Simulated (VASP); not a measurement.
Set up this calculation in VASP 6.6.1, as the native input.

```
Task                      : relaxation of the atoms
Functional                : PBE
Potentials or basis       : VASP PAW PBE potentials, release 64 (Au, Ag)
Cutoff                    : 520 eV
k mesh                    : 7 × 7 × 1
Occupations               : fermi-dirac, width 0.05 eV
Spin                      : no spin polarisation
Dipole correction         : yes
Atoms held fixed (from 0) : [0, 4, 1]
Further INCAR settings    : ALGO = Fast; EDIFF = 1e-07; IBRION = 2; EDIFFG = -0.02; NSW = 40
```

The structure of Ag3Au4 lies in POSCAR:

```
Ag3Au4
1.0
    2.9151757342      0.0000000000      0.0000000000
   -1.4575878671      2.5246162423      0.0000000000
    0.0000000000      0.0000000000     29.1919232349
Au Ag
4 3
Selective dynamics
Direct
    0.3333333333      0.6666666667      0.2569203796  F F F
    0.0000000000      0.0000000000      0.4189734599  F F F
    0.6666666667      0.3333333333      0.5810265401  T T T
    0.3333333334      0.6666666667      0.7430796204  T T T
    0.6666666667      0.3333333333      0.3379469198  F F F
    0.3333333334      0.6666666667      0.5000000000  T T T
    0.0000000000      0.0000000000      0.6620530802  T T T
```

These files were run (other wordings do the same):

INCAR

```
SYSTEM = Ag3Au4
ALGO     = Fast           ! electronic algorithm
DIPOL    = 0.5 0.5 0.500
EDIFF    = 1E-7           ! SCF threshold, eV
EDIFFG   = -0.02          ! ionic threshold
ENCUT    = 520            ! plane-wave cutoff, eV
GGA      = PE             ! functional
IBRION   = 2              ! ionic algorithm
IDIPOL   = 3            
ISIF     = 2              ! what is computed and relaxed
ISMEAR   = -1             ! smearing method
LASPH    = .True.         ! aspherical terms in the spheres
LCHARG   = .False.        ! write CHGCAR
LDIPOL   = .True.       
LREAL    = .False.        ! projectors in reciprocal space
LWAVE    = .False.        ! write WAVECAR
NELM     = 60             ! most SCF steps
NSW      = 40             ! ionic steps
PREC     = Accurate       ! precision mode
SIGMA    = 0.05           ! smearing width, eV
```

KPOINTS

```
k-points
0
Gamma
  7 7 1
  0 0 0
```

Potentials or basis: VASP PAW PBE potentials, release 64 (Au, Ag).

The run is started by

```console
$ cat potpaw_PBE.64/Au/POTCAR potpaw_PBE.64/Ag/POTCAR > POTCAR
$ mpirun -np 1 vasp_std > vasp.out
```

Results of the run:

```yaml
Energy_gained_by_relaxing: 1.1 meV/atom
Ionic_steps: 14
Band_gap_on_the_k_mesh: none (metal or under the smearing width)
```

It took 9 min on 1 thread of Intel(R) Xeon(R) 6975P-C (Granite Rapids), on a shared host, peak memory 0.43 GiB.
